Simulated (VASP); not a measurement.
# Al16GeN15 (a cell with a defect) in VASP: settings compared, part 2 of 3

VASP 6.6.1. Earlier steps stand in the parts before.

## 3. Single point, PBE

Input file INCAR:

```
PREC = Accurate
ENCUT = 520
EDIFF = 1E-6
ISMEAR = 0
SIGMA = 0.01
LREAL = Auto
LASPH = T
NELM = 120
ALGO = Normal
ISIF = 2
LWAVE = F
LCHARG = T
GGA = PE
LELF = T
LVHAR = T
NELECT = 138.0
NBANDS = 90
GGA_COMPAT = F
ISYM = -1
```

Input file KPOINTS:

```
explicit points
1
Reciprocal
  0.25000000   0.25000000   0.25000000 1
```

Input file POSCAR:

```
Al16GeN15
1.0
    6.2595139128      0.0000000578      0.0000000000
   -3.1297570064      5.4208980350      0.0000000000
    0.0000000000      0.0000000000     10.0348065929
Al N Ge
16 15 1
Direct
    0.3361064194      0.1634771379      0.2534069917
    0.1669018518      0.3319268880      0.4989475449
    0.3303419167      0.1683002555      0.7563481104
    0.1665412071      0.3323610404      1.0081358165
    0.3364181921      0.6706649510      0.2529684901
    0.1964545459      0.8483644762      0.5149832142
    0.3302134020      0.6597951824      0.7563503889
    0.1706996230      0.8344584557      0.9927765103
    0.8285430568      0.1629806117      0.2528576307
    0.6503636140      0.3021277427      0.5148908293
    0.8389049984      0.1686107085      0.7564294896
    0.6642326347      0.3281474794      0.9928762559
    0.8340160000      0.6656885400      0.2120740236
    0.6492591976      0.8496994379      0.5153088863
    0.8327508133      0.6659441714      0.7395493725
    0.6637773510      0.8351335382      0.9931852059
    0.3329804094      0.1658165543      0.4432271281
    0.1679284550      0.3313033838      0.1963708073
    0.3284110195      0.1702908174      0.9413366087
    0.1674072621      0.3309974457      0.6906177660
    0.3320948421      0.6702891455      0.4433242857
    0.1804535884      0.8371974291      0.1774913369
    0.3277421501      0.6588615878      0.9412519252
    0.1789959662      0.8370353683      0.7040180333
    0.8286331435      0.1666244585      0.4431975826
    0.6620866261      0.3190628811      0.1774900986
    0.8399221288      0.1712059677      0.9413457264
    0.6615327828      0.3195257621      0.7039916204
    0.6620040374      0.8369441835      0.1781591566
    0.8313689761      0.6674135028      0.9374717713
    0.6616698268      0.8371349415      0.7036703048
    0.8308856114      0.6677247177      0.4312121017
```

Potentials or basis: VASP PAW PBE potentials, release 64 (Al, N, Ge_d).

Command:

```
$ cat potpaw_PBE.64/Al/POTCAR potpaw_PBE.64/N/POTCAR potpaw_PBE.64/Ge_d/POTCAR > POTCAR
$ mpirun -np 1 vasp_std > vasp.out
```

OUTCAR:

```text
PREC = Accurate
   ENCUT = 520
   EDIFF = 1E-6
   ISMEAR = 0
   LREAL = Auto
   LASPH = T
   NELM = 120
   ISIF = 2
   GGA = PE
   NELECT = 138.0
   ISYM = -1

 ion  position               nearest neighbor table
   1  0.336  0.163  0.253-  17 1.91  18 1.91  26 1.92  22 1.93   2 3.07   4 3.07   9 3.08   5 3.09
                            10 3.13   6 3.13  13 3.16  13 3.16  12 3.16   8 3.17   5 3.17   9 3.18
   2  0.167  0.332  0.499-  17 1.89  25 1.92  21 1.92  20 1.92   1 3.07   9 3.08   5 3.08   6 3.13
                            10 3.13   3 3.13   7 3.14  11 3.14  14 3.14  14 3.14  10 3.15   6 3.15
   3  0.330  0.168  0.756-  19 1.86  28 1.87  24 1.87  20 1.88   6 2.98   8 2.98  10 2.98  12 2.99
                             7 3.08  11 3.08   4 3.09   2 3.13  15 3.13  15 3.13  11 3.18   7 3.18
   4  0.167  0.332  0.008-  19 1.88  18 1.89  23 1.89  27 1.89   9 3.06   5 3.07   1 3.07  11 3.09
                             7 3.09   3 3.09  12 3.13  16 3.13   8 3.13  16 3.13   8 3.13  12 3.13
   5  0.336  0.671  0.253-  22 1.91  21 1.91  29 1.92  18 1.93   4 3.07   2 3.08   9 3.08   1 3.09
                            14 3.13   6 3.15  16 3.15  13 3.16  13 3.16   8 3.16   1 3.17   9 3.18
   6  0.196  0.848  0.515-  21 1.85  17 1.87  24 1.90  32 2.15  14 2.83  10 2.84   3 2.98   7 2.99
                            15 2.99   2 3.13   1 3.13   5 3.15   2 3.15
   7  0.330  0.660  0.756-  23 1.86  24 1.86  31 1.87  20 1.90  14 2.98   8 2.99  16 2.99   6 2.99
                            11 3.07   3 3.08   4 3.09  15 3.13   2 3.14  15 3.14   3 3.18  11 3.18
   8  0.171  0.834  0.993-  22 1.85  23 1.88  19 1.89  30 1.92  13 2.86   3 2.98   7 2.99  16 3.08
                            12 3.09  15 3.13   4 3.13   4 3.13   5 3.16   1 3.17  12 3.17  16 3.18
   9  0.829  0.163  0.253-  26 1.91  25 1.91  29 1.92  18 1.93   4 3.06   2 3.08   5 3.08   1 3.08
[... 15 lines left out ...]
  17  0.333  0.166  0.443-  10 1.87   6 1.87   2 1.89   1 1.91
  18  0.168  0.331  0.196-   4 1.89   1 1.91   9 1.93   5 1.93
  19  0.328  0.170  0.941-   3 1.86   4 1.88   8 1.89  12 1.89
  20  0.167  0.331  0.691-   3 1.88  11 1.90   7 1.90   2 1.92
  21  0.332  0.670  0.443-   6 1.85  14 1.87   5 1.91   2 1.92
  22  0.180  0.837  0.177-   8 1.85   5 1.91  13 1.91   1 1.93
  23  0.328  0.659  0.941-   7 1.86   8 1.88   4 1.89  16 1.90
  24  0.179  0.837  0.704-   7 1.86   3 1.87   6 1.90  15 1.91
  25  0.829  0.167  0.443-  10 1.85  14 1.87   9 1.91   2 1.92
  26  0.662  0.319  0.177-  12 1.85   9 1.91  13 1.91   1 1.92
  27  0.840  0.171  0.941-  11 1.86  12 1.88   4 1.89  16 1.90
  28  0.662  0.320  0.704-  11 1.86   3 1.87  10 1.90  15 1.91
[... 157 lines left out ...]
   NGX = 23   NGY = 23   NGZ = 37

 number of electron     137.9999986 magnetization

 Free energy of the ion-electron system (eV)
  ---------------------------------------------------
  ext. energy  EPLUGINS =         0.00000000
  ---------------------------------------------------
  free energy    TOTEN  =      -220.13575914 eV

  energy without entropy =     -220.13575914  energy(sigma->0) =     -220.13575914

 E-fermi :   8.4910     XC(G=0): -11.0373

 val. band max:        8.3766727001   @ k =   0.2500   0.2500   0.2500
 cond. band min:      10.9516921931   @ k =   0.2500   0.2500   0.2500
 fundamental gap:      2.5750194930
 Fermi energy:         8.4909915591

 k-point     1 :       0.2500    0.2500    0.2500
  band No.  band energies     occupation
      1     -13.5545      2.00000
      2     -13.5492      2.00000
      3     -13.5442      2.00000
      4     -13.4958      2.00000
      5     -13.4839      2.00000
      6      -8.5981      2.00000
[... 73 lines left out ...]
     80      13.2843      0.00000
     81      13.3502      0.00000
 [bands above 81 left out]

------------------------ aborting loop because EDIFF is reached ----------------------------------------

  FORCE on cell =-STRESS in cart. coord.  units (eV):
  Direction    XX          YY          ZZ          XY          YZ          ZX
  --------------------------------------------------------------------------------------
  -------------------------------------------------------------------------------------
  Total       37.1590094     26.1786227     40.2148451     -9.4821906      0.4832364      0.0479628
  in kB      174.8452565    123.1789565    189.2239598    -44.6167986      2.2737847      0.2256807
  external PRESSURE =     162.4160576 kB  Pullay stress =       0.0000000 kB

 VOLUME and BASIS-vectors are now :
 -----------------------------------------------------------------------------
  energy-cutoff  :      520.00
  volume of cell :      340.50
      direct lattice vectors                 reciprocal lattice vectors
     6.259513913  0.000000058  0.000000000     0.159756813  0.092235641  0.000000000
    -3.129757006  5.420898035  0.000000000    -0.000000002  0.184471279  0.000000000
     0.000000000  0.000000000 10.034806593     0.000000000  0.000000000  0.099653141

 POSITION                                       TOTAL-FORCE (eV/Angst)
 -----------------------------------------------------------------------------------
      1.59222      0.88619      2.54289        -0.004738     -0.008019     -0.000450
      0.00587      1.79934      5.00684         0.002273     -0.000739      0.000432
      1.54104      0.91234      7.58981        -0.005119      0.001034      0.010113
      0.00226      1.80170      0.08164         0.000776      0.002394      0.001489
      0.00680      3.63561      2.53849        -0.011338      0.002989      0.006517
     -1.42546      4.59890      5.16776        -0.013002      0.002112      0.004749
[... 24 lines left out ...]
      1.52170      4.53802      7.06120         0.004742      0.001773     -0.008459
      3.11112      3.61967      4.32713         0.005866      0.004781     -0.032867
 -----------------------------------------------------------------------------------
    total drift:                               -0.001252     -0.002598      0.020557

  FREE ENERGIE OF THE ION-ELECTRON SYSTEM (eV)
  ---------------------------------------------------
  free  energy   TOTEN  =      -220.1357591405 eV

  energy  without entropy=     -220.1357591405  energy(sigma->0) =     -220.13575914
```

OSZICAR:

```text
N       E                     dE             d eps       ncg     rms          rms(c)
DAV:   1     0.978522255240E+03    0.97852E+03   -0.60743E+04   238   0.181E+03
DAV:   2    -0.562027470624E+02   -0.10347E+04   -0.95148E+03   212   0.574E+02
DAV:   3    -0.243958213646E+03   -0.18776E+03   -0.18405E+03   206   0.153E+02
DAV:   4    -0.255933913551E+03   -0.11976E+02   -0.11904E+02   224   0.474E+01
DAV:   5    -0.256295315419E+03   -0.36140E+00   -0.36076E+00   224   0.773E+00    0.338E+01
DAV:   6    -0.220531170794E+03    0.35764E+02   -0.14777E+02   208   0.338E+01    0.123E+01
DAV:   7    -0.220393557817E+03    0.13761E+00   -0.54072E+00   240   0.861E+00    0.799E+00
DAV:   8    -0.220147017399E+03    0.24654E+00   -0.10007E+00   272   0.396E+00    0.132E+00
DAV:   9    -0.220133381846E+03    0.13636E-01   -0.18967E-01   224   0.172E+00    0.628E-01
DAV:  10    -0.220135639504E+03   -0.22577E-02   -0.45831E-02   264   0.846E-01    0.387E-01
DAV:  11    -0.220135471900E+03    0.16760E-03   -0.70676E-03   224   0.335E-01    0.176E-01
DAV:  12    -0.220135790022E+03   -0.31812E-03   -0.17727E-03   208   0.178E-01    0.496E-02
DAV:  13    -0.220135754864E+03    0.35158E-04   -0.34477E-04   264   0.920E-02    0.260E-02
DAV:  14    -0.220135759021E+03   -0.41566E-05   -0.12596E-04   248   0.448E-02    0.147E-02
DAV:  15    -0.220135758894E+03    0.12716E-06   -0.12748E-05   224   0.157E-02    0.565E-03
DAV:  16    -0.220135759141E+03   -0.24682E-06   -0.22505E-06   144   0.633E-03
   1 F= -.22013576E+03 E0= -.22013576E+03  d E =-.987055E-59
```

stdout:

```text
POSCAR found type information on POSCAR AlN Ge
 POSCAR found :  3 types and      32 ions
 scaLAPACK will be used
 LDA part: xc-table for (Slater+PW92), standard interpolation
 POSCAR, INCAR and KPOINTS ok, starting setup
 FFT: planning ... GRIDC
 FFT: planning ... GRID_SOFT
 FFT: planning ... GRID
 WAVECAR not read
 entering main loop
 the old and the new charge density differ
 old charge density:   137.00000 new  138.00000
    0.338E+01
```

Wall time 80 s (1 thread of Intel Xeon Platinum 8488C (Sapphire Rapids), shared host); peak memory 0.42 GiB.

What came out:

* Free energy: -220.1358 eV
* Largest force: 0.034 eV/Å

Forces in eV/Å, atoms in the order of the input:
```
Al  -0.005 -0.008  0.000
Al   0.002 -0.001  0.000
Al  -0.005  0.001  0.010
Al   0.001  0.002  0.001
Al  -0.011  0.003  0.007
Al  -0.013  0.002  0.005
Al   0.001 -0.003  0.005
Al   0.005 -0.001  0.008
Al  -0.012 -0.003  0.007
Al   0.003  0.013  0.014
Al   0.003 -0.005  0.004
Al   0.004  0.004 -0.003
Al  -0.013 -0.010  0.023
Al   0.011 -0.011  0.003
Al  -0.002  0.001 -0.011
Al   0.001  0.001  0.005
N    0.002  0.002 -0.007
N    0.006  0.000 -0.003
N    0.000 -0.004 -0.007
N    0.002  0.001 -0.005
N    0.005 -0.005  0.006
N    0.010  0.003  0.003
N   -0.003  0.001 -0.014
N   -0.004 -0.001 -0.012
N   -0.002 -0.001  0.003
N    0.006  0.001  0.008
N   -0.003 -0.002 -0.010
N   -0.001  0.008 -0.012
N    0.006  0.005  0.002
N   -0.003 -0.002  0.013
N    0.005  0.002 -0.008
Ge   0.006  0.005 -0.033
```

Levels at points of the mesh, in eV from the Fermi level:
| k point | band 67 | band 68 | band 69 | band 70 | band 71 | band 72 |
| --- | --- | --- | --- | --- | --- | --- |
| (0.25, 0.25, 0.25) | -0.80 | -0.66 | -0.11 | 2.46 | 3.16 | 3.58 |

Caveat: the cell carries a net charge on a neutralising background, which shifts energy and pressure; the cell is charged against a uniform background, so pressure and absolute levels hang on convention.

[end of part 2 of 3]
